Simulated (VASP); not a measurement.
# Si (P6/mmm) in VASP: density of states with PBEsol

Aim: the density of states of Si with PBEsol.

Program: VASP 6.6.1. These are calculated values, not measurements. Logs are shortened: lines on timing, memory, paths and dates and some standing lists are left out, and cuts for length are marked.

## Step 1: Starting point

The structure is hexagonal, space group P6/mmm (No. 191). The conventional cell has a = 2.527 Å, b = 2.527 Å, c = 2.373 Å, α = 90.00°, β = 90.00°, γ = 120.00°. Around Si (site symmetry 6/mmm) lie 8 Si at 2.37 to 2.53 Å.

This isn't the form of Si at room conditions, which is diamond.

## Step 2: Density of states, PBEsol

POSCAR reads:

```
Si
1.0
    2.5270000000      0.0000000000      0.0000000000
   -1.2635000000      2.1884500000      0.0000000000
    0.0000000000      0.0000000000      2.3730000000
Si
1
Direct
    0.0000000000      0.0000000000      0.0000000000
```

INCAR.step1 reads:

```
SYSTEM = Si
PREC = Accurate ; ENCUT = 520
EDIFF = 1E-6 ; ISMEAR = -1
SIGMA = 0.05 ; LREAL = .FALSE.
LASPH = .TRUE. ; NELM = 100
ALGO = Normal ; ISIF = 2
LWAVE = .FALSE. ; LCHARG = .TRUE.
GGA = PS ; NBANDS = 8
```

KPOINTS.step1 reads:

```
regular mesh
0
G
  15 15 14
  0 0 0
```

INCAR.step2 reads:

```
SYSTEM = Si
PREC = Accurate ; ENCUT = 520
EDIFF = 1E-6 ; ISMEAR = -5
SIGMA = 0.05 ; LREAL = .FALSE.
LASPH = .TRUE. ; NELM = 100
ALGO = Normal ; ISIF = 2
LWAVE = .FALSE. ; LCHARG = .FALSE.
GGA = PS ; LORBIT = 11
NEDOS = 2001 ; ICHARG = 11
```

KPOINTS.step2 reads:

```
regular mesh
0
G
  23 23 21
  0 0 0
```

Potentials or basis: VASP PAW PBE potentials, release 64 (Si).

Command:

```console
$ cat potpaw_PBE.64/Si/POTCAR > POTCAR
$ cp INCAR.step1 INCAR
$ cp KPOINTS.step1 KPOINTS
$ mpirun -np 1 vasp_std > vasp.out
$ cp INCAR.step2 INCAR
$ cp KPOINTS.step2 KPOINTS
$ mpirun -np 1 vasp_std > vasp.out
```

OUTCAR:

```text
SYSTEM = Si
   PREC = Accurate
   ENCUT = 520
   EDIFF = 1E-6
   ISMEAR = -5
   LREAL = .FALSE.
   LASPH = .TRUE.
   NELM = 100
   ISIF = 2
   GGA = PS
   LORBIT = 11
   ICHARG = 11

 ion  position               nearest neighbor table
   1  0.000  0.000  0.000-

  LATTYP: Found a hexagonal cell.
 ALAT       =     2.5270000000
 C/A-ratio  =     0.9390581717

  Lattice vectors:

 A1 = (   2.5270000000,   0.0000000000,   0.0000000000)
 A2 = (  -1.2635000000,   2.1884500000,   0.0000000000)
 A3 = (   0.0000000000,   0.0000000000,   2.3730000000)

Analysis of symmetry for initial positions (statically):
=====================================================================
 Subroutine PRICEL returns:
 Original cell was already a primitive cell.

 Routine SETGRP: Setting up the symmetry group for a
 hexagonal supercell.

 Subroutine GETGRP returns: Found 24 space group operations
 (whereof 24 operations were pure point group operations)
 out of a pool of 24 trial point group operations.

The static configuration has the point symmetry D_6h.

Analysis of symmetry for dynamics (positions and initial velocities):
=====================================================================
 Subroutine PRICEL returns:
 Original cell was already a primitive cell.

 Routine SETGRP: Setting up the symmetry group for a
 hexagonal supercell.

 Subroutine GETGRP returns: Found 24 space group operations
 (whereof 24 operations were pure point group operations)
 out of a pool of 24 trial point group operations.

The dynamic configuration has the point symmetry D_6h.

 Subroutine INISYM returns: Found 24 space group operations
 (whereof 24 operations are pure point group operations),
 and found     1 'primitive' translations

----------------------------------------------------------------------------------------

                                     Primitive cell

  volume of cell :      13.1232

  direct lattice vectors                    reciprocal lattice vectors
     2.527000000  0.000000000  0.000000000     0.395726157  0.228472206  0.000000000
    -1.263500000  2.188450000  0.000000000     0.000000000  0.456944413  0.000000000
     0.000000000  0.000000000  2.373000000     0.000000000  0.000000000  0.421407501

  length of vectors
     2.527000000  2.527003295  2.373000000     0.456945009  0.456944413  0.421407501

  position of ions in fractional coordinates (direct lattice)
[... 76 lines left out ...]
   LASPH  =      T    aspherical Exc in radial PAW
   ENCUT  =  520.0 eV  38.22 Ry    6.18 a.u.   4.70  4.70  4.41*2*pi/ulx,y,z
   NELM   =    100;   NELMIN=  2; NELMDL=  0     # of ELM steps
   EDIFF  = 0.1E-05   stopping-criterion for ELM
   LREAL  =      F    real-space projection
   EDIFFG = 0.1E-04   stopping-criterion for IOM
   NSW    =      0    number of steps for IOM
   IBRION =     -1    ionic relax: 0-MD 1-quasi-New 2-CG
   NFREE  =      0    steps in history (QN), initial steepest desc. (CG)
   ISIF   =      2    stress and relaxation
   ISYM   =      2    0-nonsym 1-usesym 2-fastsym
   POTIM  = 0.5000    time-step for ionic-motion
   TEBEG  =    0.0;   TEEND  =   0.0 temperature during run
   PSTRESS=    0.0 pullay stress
   NELECT =       4.0000    total number of electrons
   NUPDOWN=      -1.0000    fix difference up-down
   EMIN   =  10.00;   EMAX   =-10.00  energy-range for DOS
   EFERMI =   0.00;   METHOD = LEGACY
   ISMEAR =    -5;   SIGMA  =   0.05  broadening in eV -4-tet -1-fermi 0-gaus
   EFERMI_NEDOS =   21; number of points for ismear=-14 and -15
   IALGO  =     38    algorithm
   IMIX   =      4    mixing-type and parameters
     AMIX     =   0.40;   BMIX     =  1.00
     AMIX_MAG =   1.60;   BMIX_MAG =  1.00
  volume/ion in A,a.u.               =      13.12        88.56
  Fermi-wavevector in a.u.,A,eV,Ry     =   1.101746  2.081999 16.515364  1.213845
  Thomas-Fermi vector in A             =   2.238178
   LORBIT       =     11    0 simple, 1 ext, 2 COOP (PROOUT), +10 PAW based schemes
   GGA     = PS    functional components
   LHFCALC =     F    Hartree Fock is set to
   AEXX    =    0.0000 exact exchange contribution
   IVDW    =     0    specifies the selected vdW correction
   LEPSILON=     F    determine dielectric tensor
   LRPA    =     F    only Hartree local field effects (RPA)
 non-spin polarized calculation
 Fermi weights with tetrahedron method with Bloechl corrections
  energy-cutoff  :      520.00
  volume of cell :       13.12
 maximum number of plane-waves:       369
 NGX is ok and might be reduce to    20

 number of electron       4.0000000 magnetization

 Free energy of the ion-electron system (eV)
  ---------------------------------------------------
  ext. energy  EPLUGINS =         0.00000000
  ---------------------------------------------------
  free energy    TOTEN  =        -5.46690273 eV

  energy without entropy =       -5.46690273  energy(sigma->0) =       -5.46690273

 E-fermi :  11.1813     XC(G=0): -11.5845

 val. band max:       11.2815782360   @ k =   0.2609   0.0435   0.2381
 cond. band min:      11.1694263063   @ k =   0.3913   0.0435   0.4286
 fundamental gap:     -0.1121519296
 Fermi energy:        11.1813027163

 k-point     1 :       0.0000    0.0000    0.0000
  band No.  band energies     occupation
      1      -4.0223      2.00000
      2      18.7793      0.00000
      3      20.0321      0.00000
      4      22.7309      0.00000
      5      22.7310      0.00000
      6      23.8482      0.00000
[... 199 lines left out ...]
 k-point    24 :       0.0870    0.0870    0.0000
  band No.  band energies     occupation
      1      -3.3366      2.00000
      2      16.5806      0.00000
      3      18.0311      0.00000
      4      20.6035      0.00000
      5      21.3396      0.00000
      6      24.9459      0.00000

 [... further k-points ...]
[... 5 lines left out ...]
  --------------------------------------------------------------------------------------
  -------------------------------------------------------------------------------------
  Total        1.4271188      1.4271237      1.5479434      0.0000000      0.0000000      0.0000000
  in kB      174.2332713    174.2338771    188.9844411      0.0000000      0.0000000      0.0000000
  external PRESSURE =     179.1505298 kB  Pullay stress =       0.0000000 kB

 VOLUME and BASIS-vectors are now :
 -----------------------------------------------------------------------------
  energy-cutoff  :      520.00
  volume of cell :       13.12
      direct lattice vectors                 reciprocal lattice vectors
     2.527000000  0.000000000  0.000000000     0.395726157  0.228472206  0.000000000
    -1.263500000  2.188450000  0.000000000     0.000000000  0.456944413  0.000000000
     0.000000000  0.000000000  2.373000000     0.000000000  0.000000000  0.421407501

 POSITION                                       TOTAL-FORCE (eV/Angst)
 -----------------------------------------------------------------------------------
      0.00000      0.00000      0.00000         0.000000      0.000000      0.000000
 -----------------------------------------------------------------------------------
    total drift:                               -0.000000     -0.000000      0.000000

  FREE ENERGIE OF THE ION-ELECTRON SYSTEM (eV)
  ---------------------------------------------------
  free  energy   TOTEN  =        -5.4669027274 eV

  energy  without entropy=       -5.4669027274  energy(sigma->0) =       -5.46690273

 total charge

# of ion       s       p       d       tot
------------------------------------------
    1        0.784   0.894   0.000   1.679
```

OUTCAR.step1:

```text
SYSTEM = Si
   PREC = Accurate
   ENCUT = 520
   EDIFF = 1E-6
   ISMEAR = -1
   LREAL = .FALSE.
[... 484 lines left out ...]
 -----------------------------------------------------------------------------------
      0.00000      0.00000      0.00000         0.000000      0.000000      0.000000
 -----------------------------------------------------------------------------------
    total drift:                               -0.000000     -0.000000      0.000000

  FREE ENERGIE OF THE ION-ELECTRON SYSTEM (eV)
  ---------------------------------------------------
  free  energy   TOTEN  =        -5.4703399481 eV

  energy  without entropy=       -5.4674041122  energy(sigma->0) =       -5.46887203
```

Run time: 56 s. Hardware: 1 thread of Intel Xeon 8259CL, shared host; peak memory 0.16 GiB.

What came out:

```yaml
Valence_electrons_inside_the_program's_atomic_spheres: Si 1.68
```

Levels at points of the mesh, in eV from the Fermi level:
```
           k point  band 1  band 2  band 3  band 4  band 5  band 6
(0.00, 0.00, 0.00)  -15.20    7.60    8.85   11.55   11.55   12.67
```

States per cell in windows of 0.5 eV (zero at the Fermi level; states under -8 eV left out):
```tsv
from (eV)	total	Si1_p	Si1_s	Si1_d
-8.0	0.13	0.02	0.04	0.00
-7.5	0.13	0.02	0.03	0.00
-7.0	0.14	0.03	0.03	0.00
-6.5	0.15	0.03	0.03	0.00
-6.0	0.16	0.04	0.03	0.00
-5.5	0.16	0.04	0.03	0.00
-5.0	0.19	0.05	0.03	0.00
-4.5	0.18	0.05	0.02	0.00
-4.0	0.19	0.05	0.02	0.00
-3.5	0.19	0.06	0.02	0.00
-3.0	0.23	0.07	0.02	0.00
-2.5	0.22	0.08	0.02	0.00
-2.0	0.20	0.07	0.01	0.00
-1.5	0.16	0.05	0.01	0.00
-1.0	0.15	0.05	0.01	0.00
-0.5	0.17	0.05	0.02	0.00
0.0	0.18	0.05	0.02	0.00
0.5	0.18	0.05	0.02	0.00
1.0	0.18	0.05	0.01	0.00
1.5	0.18	0.05	0.01	0.00
2.0	0.18	0.04	0.01	0.00
2.5	0.21	0.04	0.02	0.00
3.0	0.22	0.05	0.02	0.00
3.5	0.22	0.05	0.02	0.00
4.0	0.22	0.05	0.02	0.00
4.5	0.23	0.05	0.02	0.00
5.0	0.23	0.05	0.02	0.00
5.5	0.23	0.06	0.02	0.00
6.0	0.24	0.06	0.02	0.00
6.5	0.28	0.08	0.02	0.00
7.0	0.28	0.08	0.02	0.00
7.5	0.27	0.07	0.02	0.00
```

Caveat: the PAW data sets were made with another functional, which shifts forces and pressure a little; tetrahedron occupations give inexact forces and stress in metals.
